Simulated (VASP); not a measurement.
## Tl2S: equation of state with PBE

Tl2S:

```xyz
3
Lattice="4.0500 0.0000 0.0000 -2.0250 3.5074 0.0000 0.0000 0.0000 6.0633" Properties=species:S:1:pos:R:3 pbc="T T T"
Tl    2.0250    1.1691    1.6626
Tl    0.0000    2.3383    4.4008
S     0.0000    0.0000    0.0000
```

The cell comes from a database or a generator and needn't be the stable form of this composition.

| Property | Result |
| --- | --- |
| Program | VASP 6.6.1 |
| Task | equation of state |
| Functional | PBE |
| Potentials or basis | VASP PAW PBE potentials, release 64 (Tl_d, S) |
| Cutoff | 520 eV |
| k mesh | 8 × 8 × 5 |
| Occupations | fermi-dirac, width 0.05 eV |
| Spin | no spin polarisation |
| Further INCAR settings | ALGO = Normal; EDIFF = 1e-07; NBANDS = 23 |

The equilibrium volume is 31.92 Å³/atom (rough: see the caveat) and the bulk modulus at fixed shape and positions is 27 GPa (rough).

Energy against volume, from the lowest point:
```tsv
volume (Å³/atom)	energy (meV/atom)
26.987	80.47
27.561	58.93
28.136	41.12
28.710	26.61
29.284	15.08
29.858	6.29
30.432	0.00
```

All runs of the series together: 14 min on 1 thread of AMD EPYC 7R43 64-Core Processor (Zen 3), with other jobs on the host.

Caveat: the minimum lies near or beyond the end of the volumes run; the cell was scaled at fixed shape and fractional positions, which overstates the stiffness of a crystal with free parameters, most of all of layers and chains. The run has no spin-orbit coupling, so splittings on Tl are missing.
